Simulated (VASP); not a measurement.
# SrCa (R-3m) in VASP: a series of runs, part 2 of 2

VASP 6.6.1.

### 6 Single point, PBEsol

This run uses another cell than the first one, of 52.89 Å³/atom.

File INCAR:

```
SYSTEM = SrCa
PREC = Accurate
ENCUT = 520
EDIFF = 1E-6
ISMEAR = -1
SIGMA = 0.1
LREAL = .False.
LASPH = .True.
NELM = 60
ALGO = Normal
ISIF = 2
LWAVE = .False.
LCHARG = .False.
GGA = PS
NBANDS = 17
```

File KPOINTS:

```
regular mesh
0
Gamma
  10 10 10
  0 0 0
```

File POSCAR:

```
SrCa
1.0
    2.1293952200      1.2294069700      6.7349910000
   -2.1293952200      1.2294069700      6.7349910000
    0.0000000000     -2.4588139400      6.7349910000
Sr Ca
1 1
Direct
    0.5000000000      0.5000000000      0.5000000000
    0.0000000000      0.0000000000      0.0000000000
```

Potentials or basis: VASP PAW PBE potentials, release 64 (Sr_sv, Ca_sv).

Run with:

```console
cat potpaw_PBE.64/Sr_sv/POTCAR potpaw_PBE.64/Ca_sv/POTCAR > POTCAR
mpirun -np 1 vasp_std > vasp.out
```

OUTCAR:

```text
SYSTEM = SrCa
   PREC = Accurate
   ENCUT = 520
   EDIFF = 1E-6
   ISMEAR = -1
   LREAL = .False.
   LASPH = .True.
   NELM = 60
   ISIF = 2
   GGA = PS

 ion  position               nearest neighbor table
   1  0.500  0.500  0.500-
   2  0.000  0.000  0.000-

  LATTYP: Found a trigonal (rhomboedric) cell.
 ALAT       =     7.1697886490
 COS(alpha) =     0.8235872902

  Lattice vectors:

 A1 = (   2.1293952200,   1.2294069700,   6.7349910000)
 A2 = (  -2.1293952200,   1.2294069700,   6.7349910000)
 A3 = (   0.0000000000,  -2.4588139400,   6.7349910000)

Analysis of symmetry for initial positions (statically):
=====================================================================
 Subroutine PRICEL returns:
 Original cell was already a primitive cell.

 Routine SETGRP: Setting up the symmetry group for a
 trigonal (rhombohedral) supercell.

 Subroutine GETGRP returns: Found 12 space group operations
 (whereof 12 operations were pure point group operations)
 out of a pool of 12 trial point group operations.

The static configuration has the point symmetry D_3d.

Analysis of symmetry for dynamics (positions and initial velocities):
=====================================================================
 Subroutine PRICEL returns:
 Original cell was already a primitive cell.

 Routine SETGRP: Setting up the symmetry group for a
 trigonal (rhombohedral) supercell.

 Subroutine GETGRP returns: Found 12 space group operations
 (whereof 12 operations were pure point group operations)
 out of a pool of 12 trial point group operations.

The dynamic configuration has the point symmetry D_3d.

 Subroutine INISYM returns: Found 12 space group operations
 (whereof 12 operations are pure point group operations),
 and found     1 'primitive' translations

[... 109 lines left out ...]
   ISMEAR =    -1;   SIGMA  =   0.10  broadening in eV -4-tet -1-fermi 0-gaus
   EFERMI_NEDOS =   21; number of points for ismear=-14 and -15
   IALGO  =     38    algorithm
   IMIX   =      4    mixing-type and parameters
     AMIX     =   0.40;   BMIX     =  1.00
     AMIX_MAG =   1.60;   BMIX_MAG =  1.00
  volume/ion in A,a.u.               =      52.89       356.95
  Fermi-wavevector in a.u.,A,eV,Ry     =   0.939589  1.775566 12.011606  0.882828
  Thomas-Fermi vector in A             =   2.066917
   LORBIT       =      0    0 simple, 1 ext, 2 COOP (PROOUT), +10 PAW based schemes
   GGA     = PS    functional components
   LHFCALC =     F    Hartree Fock is set to
   AEXX    =    0.0000 exact exchange contribution
   IVDW    =     0    specifies the selected vdW correction
   LEPSILON=     F    determine dielectric tensor
   LRPA    =     F    only Hartree local field effects (RPA)
 non-spin polarized calculation
  energy-cutoff  :      520.00
  volume of cell :      105.79
 maximum number of plane-waves:      2867
 NGX is ok and might be reduce to    54
   NGX = 27   NGY = 27   NGZ = 27

 number of electron      19.9999999 magnetization

 Free energy of the ion-electron system (eV)
  ---------------------------------------------------
  ext. energy  EPLUGINS =         0.00000000
  ---------------------------------------------------
  free energy    TOTEN  =        -3.89605585 eV

  energy without entropy =       -3.80717149  energy(sigma->0) =       -3.85161367

 E-fermi :   1.3449     XC(G=0):  -7.3410

 val. band max:        1.3426615447   @ k =  -0.2000   0.5000   0.1000
 cond. band min:       1.3453183485   @ k =  -0.4000   0.2000   0.1000
 fundamental gap:      0.0026568039
 Fermi energy:         1.3448805895

 k-point     1 :       0.0000    0.0000    0.0000
  band No.  band energies     occupation
      1     -40.9584      2.00000
      2     -35.1166      2.00000
      3     -22.0124      2.00000
      4     -21.9754      2.00000
      5     -21.9754      2.00000
      6     -17.1172      2.00000
[... 457 lines left out ...]
      4     -22.0070      2.00000
      5     -21.9853      2.00000
      6     -17.1589      2.00000
[... 9 lines left out ...]
     16       4.2513      0.00000
     17       4.7829      0.00000

 [... further k-points ...]

------------------------ aborting loop because EDIFF is reached ----------------------------------------

  FORCE on cell =-STRESS in cart. coord.  units (eV):
  Direction    XX          YY          ZZ          XY          YZ          ZX
  --------------------------------------------------------------------------------------
  -------------------------------------------------------------------------------------
  Total       -1.1654456     -1.1654457     -0.7850292      0.0000000      0.0000000      0.0000000
  in kB      -17.6507172    -17.6507191    -11.8892969      0.0000000      0.0000000      0.0000000
  external PRESSURE =     -15.7302444 kB  Pullay stress =       0.0000000 kB

 VOLUME and BASIS-vectors are now :
 -----------------------------------------------------------------------------
  energy-cutoff  :      520.00
  volume of cell :      105.79
      direct lattice vectors                 reciprocal lattice vectors
     2.129395220  1.229406970  6.734991000     0.234808454  0.135566717  0.049492766
    -2.129395220  1.229406970  6.734991000    -0.234808454  0.135566717  0.049492766
     0.000000000 -2.458813940  6.734991000     0.000000000 -0.271133434  0.049492766

 POSITION                                       TOTAL-FORCE (eV/Angst)
 -----------------------------------------------------------------------------------
      0.00000      0.00000     10.10249         0.000000      0.000000      0.000000
      0.00000      0.00000      0.00000         0.000000     -0.000000     -0.000000
 -----------------------------------------------------------------------------------
    total drift:                                0.000000     -0.000000      0.000000

  FREE ENERGIE OF THE ION-ELECTRON SYSTEM (eV)
  ---------------------------------------------------
  free  energy   TOTEN  =        -3.8960558466 eV

  energy  without entropy=       -3.8071714859  energy(sigma->0) =       -3.85161367
```

stdout:

```text
POSCAR found type information on POSCAR SrCa
 POSCAR found :  2 types and       2 ions
 scaLAPACK will be used
 -----------------------------------------------------------------------------
|                                                                             |
|                                                                             |
|     You enforced a specific xc type in the INCAR file but a different       |
|     I HOPE YOU KNOW WHAT YOU ARE DOING!                                     |
|                                                                             |
 -----------------------------------------------------------------------------

 LDA part: xc-table for (Slater+PW92), standard interpolation
 POSCAR, INCAR and KPOINTS ok, starting setup
 FFT: planning ... GRIDC
 FFT: planning ... GRID_SOFT
 FFT: planning ... GRID
 WAVECAR not read
 entering main loop
```

Run time: 3.7 min. Hardware: 1 thread of Intel Xeon 6975P-C (Granite Rapids), shared host; peak memory 0.53 GiB.

Results:

- Free energy: -3.8961 eV
- Pressure: -1.6 GPa
- Band gap on the k mesh: zero (bands 10 and 11 overlap by 0.28 eV)

Caveat: the PAW data sets were made with another functional, which shifts forces and pressure a little.

### 7 Summary

| cell | gap on the mesh (eV) | pressure (GPa) |
| --- | --- | --- |
| a = 7.122 Å, angles 32.7°, 2 atoms | none | -0.2 |
| a = 7.134 Å, angles 33.2°, 2 atoms | none | -0.6 |
| a = 7.146 Å, angles 33.6°, 2 atoms | none | -1.0 |
| a = 7.158 Å, angles 34.1°, 2 atoms | none | -1.3 |
| a = 7.170 Å, angles 34.6°, 2 atoms | none | -1.6 |

Alike in all rows: task single point; level PBEsol; potentials or basis VASP PAW PBE potentials, release 64 (Sr_sv, Ca_sv); no spin polarisation; k mesh 10 × 10 × 10; cutoff (eV) 520; smearing fermi-dirac 0.1 eV.

Caveats: the PAW data sets were made with another functional, which shifts forces and pressure a little.

Absolute energies hang on the potentials; compare differences alone.
